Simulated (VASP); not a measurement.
# KCaCl3 (Cmmm) in VASP: a series of runs

KCaCl3 is run at these levels: PBEsol; tasks: single point.

All numbers are computed with VASP 6.6.1; they aren't measurements. Logs are shortened: lines on timing, memory, paths and dates and some standing lists are left out, and cuts for length are marked.

## (1) The cell of the first run

It takes space group Cmmm (No. 65, orthorhombic). Conventional cell: a = 7.428 Å, b = 7.579 Å, c = 5.306 Å, α = 90.00°, β = 90.00°, γ = 90.00°. Within 4.9 Å of K (site symmetry mmm) lie 12 Cl at 3.71 to 3.79 Å and 8 Ca at 4.56 to 4.63 Å. Within 3.5 Å of Ca (site symmetry mmm) lie 6 Cl at 2.65 Å. Within 3.5 Å of Cl (site symmetry 2/m) lie 2 Ca at 2.65 Å. Cl (site symmetry mmm) has 2 Ca at 2.65 Å within 3.5 Å.

## (2) Single point, PBEsol (strain -0.0200 x Voigt [0, 0, 0, 0, 0, 1])

Contents of INCAR:

```
SYSTEM = KCaCl3
  PREC = Accurate
  ENCUT = 520
  EDIFF = 1E-6
  ISMEAR = 0
  SIGMA = 0.05
  LREAL = .FALSE.
  LASPH = .TRUE.
  NELM = 60
  ALGO = Normal
  ISIF = 2
  LWAVE = .FALSE.
  LCHARG = .FALSE.
  GGA = PS
  NBANDS = 28
```

Contents of KPOINTS:

```
Automatic mesh
0
G
  4 4 4
  0 0 0
```

Contents of POSCAR:

```
KCaCl3
1.0
    5.3057653136     -0.0530576531      0.0000000000
   -0.0530576531      5.3057653136      0.0000000000
    0.0000000000      0.0000000000      5.3057653136
K Ca Cl
1 1 3
Direct
    0.0000000000      0.0000000000      0.0000000000
    0.5000000000      0.5000000000      0.5000000000
    0.0000000000      0.5000000000      0.5000000000
    0.5000000000      0.0000000000      0.5000000000
    0.5000000000      0.5000000000      0.0000000000
```

Potentials or basis: VASP PAW PBE potentials, release 64 (K_sv, Ca_sv, Cl).

The run is started by

```bash
> cat potpaw_PBE.64/K_sv/POTCAR potpaw_PBE.64/Ca_sv/POTCAR potpaw_PBE.64/Cl/POTCAR > POTCAR
> mpirun -np 1 vasp_std > vasp.out
```

OUTCAR:

```text
SYSTEM = KCaCl3
   PREC = Accurate
   ENCUT = 520
   EDIFF = 1E-6
   ISMEAR = 0
   LREAL = .FALSE.
   LASPH = .TRUE.
   NELM = 60
   ISIF = 2
   GGA = PS

 ion  position               nearest neighbor table
   1  0.000  0.000  0.000-
   2  0.500  0.500  0.500-   5 2.65   5 2.65   3 2.65   4 2.65   4 2.65   3 2.65
   3  0.000  0.500  0.500-   2 2.65   2 2.65
   4  0.500  0.000  0.500-   2 2.65   2 2.65
   5  0.500  0.500  0.000-   2 2.65   2 2.65

  LATTYP: Found a base centered orthorhombic cell.
 ALAT       =     7.4284504127
 B/A-ratio  =     1.0202020202
 C/A-ratio  =     0.7142492739

  Lattice vectors:

 A1 = (   5.3057653136,  -0.0530576531,   0.0000000000)
 A2 = (  -0.0530576531,   5.3057653136,   0.0000000000)
 A3 = (   0.0000000000,   0.0000000000,   5.3057653136)

Analysis of symmetry for initial positions (statically):
=====================================================================
 Subroutine PRICEL returns:
 Original cell was already a primitive cell.

 Routine SETGRP: Setting up the symmetry group for a
 base centered orthorhombic supercell.

 Subroutine GETGRP returns: Found  8 space group operations
 (whereof  8 operations were pure point group operations)
 out of a pool of  8 trial point group operations.

The static configuration has the point symmetry D_2h.

Analysis of symmetry for dynamics (positions and initial velocities):
=====================================================================
 Subroutine PRICEL returns:
 Original cell was already a primitive cell.

 Routine SETGRP: Setting up the symmetry group for a
 base centered orthorhombic supercell.

 Subroutine GETGRP returns: Found  8 space group operations
 (whereof  8 operations were pure point group operations)
 out of a pool of  8 trial point group operations.

The dynamic configuration has the point symmetry D_2h.

 Subroutine INISYM returns: Found  8 space group operations
 (whereof  8 operations are pure point group operations),
 and found     1 'primitive' translations

----------------------------------------------------------------------------------------

                                     Primitive cell

  volume of cell :     149.3484

  direct lattice vectors                    reciprocal lattice vectors
     5.305765314 -0.053057653  0.000000000     0.188493073  0.001884931  0.000000000
    -0.053057653  5.305765314  0.000000000     0.001884931  0.188493073  0.000000000
     0.000000000  0.000000000  5.305765314     0.000000000  0.000000000  0.188474224

  length of vectors
     5.306030595  5.306030595  5.305765314     0.188502498  0.188502498  0.188474224

  position of ions in fractional coordinates (direct lattice)
     0.000000000  0.000000000  0.000000000
     0.500000000  0.500000000  0.500000000
     0.000000000  0.500000000  0.500000000
     0.500000000  0.000000000  0.500000000
     0.500000000  0.500000000  0.000000000

  ion indices of the primitive-cell ions
   primitive index   ion index
                 1           1
                 2           2
                 3           3
                 4           4
                 5           5

----------------------------------------------------------------------------------------

 KPOINTS: Automatic mesh

Automatic generation of k-mesh.
 Grid dimensions read from file:
 generate k-points for:    4    4    4

 Generating k-lattice:

  Cartesian coordinates                     Fractional coordinates (reciprocal lattice)
     0.047123268  0.000471233  0.000000000     0.250000000  0.000000000  0.000000000
     0.000471233  0.047123268  0.000000000     0.000000000  0.250000000  0.000000000
     0.000000000  0.000000000  0.047118556     0.000000000  0.000000000  0.250000000

  Length of vectors
     0.047125624  0.047125624  0.047118556

  Shift w.r.t. Gamma in fractional coordinates (k-lattice)
     0.000000000  0.000000000  0.000000000

 Subroutine IBZKPT returns following result:
 ===========================================

 Found     21 irreducible k-points:

 Following reciprocal coordinates:
            Coordinates               Weight
  0.000000  0.000000  0.000000      1.000000
  0.250000  0.000000  0.000000      4.000000
  0.500000  0.000000  0.000000      2.000000
  0.250000  0.250000  0.000000      2.000000
  0.500000  0.250000  0.000000      4.000000
 -0.250000  0.250000  0.000000      2.000000
[... 13 lines left out ...]
 -0.250000  0.250000  0.500000      2.000000
  0.500000  0.500000  0.500000      1.000000
   k-points           NKPTS =     21   k-points in BZ     NKDIM =     21   number of bands    NBANDS=     28
   number of dos      NEDOS =    301   number of ions     NIONS =      5
   total plane-waves  NPLWV =  64000
   dimension x,y,z NGX =    40 NGY =   40 NGZ =   40
   dimension x,y,z NGXF=    80 NGYF=   80 NGZF=   80
   ions per type =               1   1   3
   NGX,Y,Z   is equivalent  to a cutoff of  12.53, 12.53, 12.53 a.u.
   NGXF,Y,Z  is equivalent  to a cutoff of  25.07, 25.07, 25.07 a.u.
 SYSTEM =  KCaCl3
   PREC   = accura    normal or accurate (medium, high low for compatibility)
   ISTART =      0    job   : 0-new  1-cont  2-samecut
   ICHARG =      2    charge: 1-file 2-atom 10-const
   ISPIN  =      1    spin polarized calculation?
   LNONCOLLINEAR =      F non collinear calculations
   LSORBIT =      F    spin-orbit coupling
   LASPH  =      T    aspherical Exc in radial PAW
   ENCUT  =  520.0 eV  38.22 Ry    6.18 a.u.   9.87  9.87  9.87*2*pi/ulx,y,z
   NELM   =     60;   NELMIN=  2; NELMDL= -5     # of ELM steps
   EDIFF  = 0.1E-05   stopping-criterion for ELM
   LREAL  =      F    real-space projection
   EDIFFG = 0.1E-04   stopping-criterion for IOM
   NSW    =      0    number of steps for IOM
   IBRION =     -1    ionic relax: 0-MD 1-quasi-New 2-CG
   NFREE  =      0    steps in history (QN), initial steepest desc. (CG)
   ISIF   =      2    stress and relaxation
   ISYM   =      2    0-nonsym 1-usesym 2-fastsym
   POTIM  = 0.5000    time-step for ionic-motion
   TEBEG  =    0.0;   TEEND  =   0.0 temperature during run
   PSTRESS=    0.0 pullay stress
   NELECT =      40.0000    total number of electrons
   NUPDOWN=      -1.0000    fix difference up-down
   EMIN   =  10.00;   EMAX   =-10.00  energy-range for DOS
   EFERMI =   0.00;   METHOD = LEGACY
   ISMEAR =     0;   SIGMA  =   0.05  broadening in eV -4-tet -1-fermi 0-gaus
   EFERMI_NEDOS =   21; number of points for ismear=-14 and -15
   IALGO  =     38    algorithm
   IMIX   =      4    mixing-type and parameters
     AMIX     =   0.40;   BMIX     =  1.00
     AMIX_MAG =   1.60;   BMIX_MAG =  1.00
  volume/ion in A,a.u.               =      29.87       201.57
  Fermi-wavevector in a.u.,A,eV,Ry     =   1.055264  1.994160 15.151215  1.113583
  Thomas-Fermi vector in A             =   2.190456
   LORBIT       =      0    0 simple, 1 ext, 2 COOP (PROOUT), +10 PAW based schemes
   GGA     = PS    functional components
   LHFCALC =     F    Hartree Fock is set to
   AEXX    =    0.0000 exact exchange contribution
   IVDW    =     0    specifies the selected vdW correction
   LEPSILON=     F    determine dielectric tensor
   LRPA    =     F    only Hartree local field effects (RPA)
 non-spin polarized calculation
 Gauss-broadening in eV      SIGMA  =   0.05
  energy-cutoff  :      520.00
  volume of cell :      149.35
 maximum number of plane-waves:      4048
   NGX = 19   NGY = 19   NGZ = 19

 number of electron      39.9999980 magnetization

 Free energy of the ion-electron system (eV)
  ---------------------------------------------------
  ext. energy  EPLUGINS =         0.00000000
  ---------------------------------------------------
  free energy    TOTEN  =       -20.22793186 eV

  energy without entropy =      -20.22793186  energy(sigma->0) =      -20.22793186

 E-fermi :  -0.7120     XC(G=0):  -7.9223

 val. band max:       -0.9257555268   @ k =   0.5000   0.5000   0.5000
 cond. band min:       3.8106904363   @ k =   0.0000   0.0000   0.0000
 fundamental gap:      4.7364459632
 Fermi energy:        -0.7120232057

 k-point     1 :       0.0000    0.0000    0.0000
  band No.  band energies     occupation
      1     -38.6359      2.00000
      2     -29.0524      2.00000
      3     -19.8096      2.00000
      4     -19.8072      2.00000
      5     -19.8046      2.00000
      6     -13.8801      2.00000
[... 20 lines left out ...]
     27       6.2559      0.00000
     28       6.2564      0.00000

 k-point     2 :       0.2500    0.0000    0.0000
  band No.  band energies     occupation
      1     -38.6357      2.00000
      2     -29.0523      2.00000
      3     -19.8334      2.00000
      4     -19.8070      2.00000
      5     -19.8066      2.00000
      6     -13.8199      2.00000
[... 20 lines left out ...]
     27       6.5873      0.00000
     28       6.6387      0.00000

 k-point     3 :       0.5000    0.0000    0.0000
  band No.  band energies     occupation
      1     -38.6356      2.00000
      2     -29.0521      2.00000
      3     -19.8588      2.00000
      4     -19.8067      2.00000
      5     -19.8065      2.00000
      6     -13.7758      2.00000
[... 20 lines left out ...]
     27       6.9255      0.00000
     28       7.2034      0.00000

 k-point     4 :       0.2500    0.2500    0.0000
  band No.  band energies     occupation
      1     -38.6356      2.00000
      2     -29.0521      2.00000
      3     -19.8349      2.00000
      4     -19.8308      2.00000
      5     -19.8067      2.00000
      6     -13.7464      2.00000
[... 485 lines left out ...]
     27       7.0790      0.00000
     28       7.6687      0.00000

 k-point    20 :      -0.2500    0.2500    0.5000
  band No.  band energies     occupation
      1     -38.6353      2.00000
      2     -29.0519      2.00000
      3     -19.8583      2.00000
      4     -19.8341      2.00000
      5     -19.8304      2.00000
      6     -13.5966      2.00000
[... 20 lines left out ...]
     27       7.5786      0.00000
     28       7.6580      0.00000

 k-point    21 :       0.5000    0.5000    0.5000
  band No.  band energies     occupation
      1     -38.6350      2.00000
      2     -29.0517      2.00000
      3     -19.8588      2.00000
      4     -19.8576      2.00000
      5     -19.8560      2.00000
      6     -13.4040      2.00000
[... 20 lines left out ...]
     27       6.8006      0.00000
     28       8.8927      0.00000

------------------------ aborting loop because EDIFF is reached ----------------------------------------

  FORCE on cell =-STRESS in cart. coord.  units (eV):
  Direction    XX          YY          ZZ          XY          YZ          ZX
  --------------------------------------------------------------------------------------
  -------------------------------------------------------------------------------------
  Total        0.0606576      0.0606576      0.0612579      0.1414586      0.0000000      0.0000000
  in kB        0.6507211      0.6507211      0.6571611      1.5175365      0.0000000      0.0000000
  external PRESSURE =       0.6528678 kB  Pullay stress =       0.0000000 kB

 VOLUME and BASIS-vectors are now :
 -----------------------------------------------------------------------------
  energy-cutoff  :      520.00
  volume of cell :      149.35
      direct lattice vectors                 reciprocal lattice vectors
     5.305765314 -0.053057653  0.000000000     0.188493073  0.001884931  0.000000000
    -0.053057653  5.305765314  0.000000000     0.001884931  0.188493073  0.000000000
     0.000000000  0.000000000  5.305765314     0.000000000  0.000000000  0.188474224

 POSITION                                       TOTAL-FORCE (eV/Angst)
 -----------------------------------------------------------------------------------
      0.00000      0.00000      0.00000        -0.000000      0.000000      0.000000
      2.62635      2.62635      2.65288         0.000000      0.000000      0.000000
     -0.02653      2.65288      2.65288        -0.000000      0.000000      0.000000
      2.65288     -0.02653      2.65288        -0.000000      0.000000      0.000000
      2.62635      2.62635      0.00000        -0.000000      0.000000      0.000000
 -----------------------------------------------------------------------------------
    total drift:                                0.000000      0.000000     -0.000000

  FREE ENERGIE OF THE ION-ELECTRON SYSTEM (eV)
  ---------------------------------------------------
  free  energy   TOTEN  =       -20.2279318647 eV

  energy  without entropy=      -20.2279318647  energy(sigma->0) =      -20.22793186
```

Wall time 68 s (1 thread of Intel Xeon Platinum 8488C (Sapphire Rapids), shared host); peak memory 0.28 GiB.

Results:

| Item | Value |
| --- | --- |
| Free energy | -20.2279 eV |
| Pressure | 0.1 GPa |
| Band gap on the k mesh | 4.74 eV (least direct gap 4.99 eV) |

Caveat: the cell differs from its parent crystal (strain -0.0200 x Voigt [0, 0, 0, 0, 0, 1]); the PAW data sets were made with another functional, which shifts forces and pressure a little. A k mesh can miss the band edges.

[end of part 1 of 2]
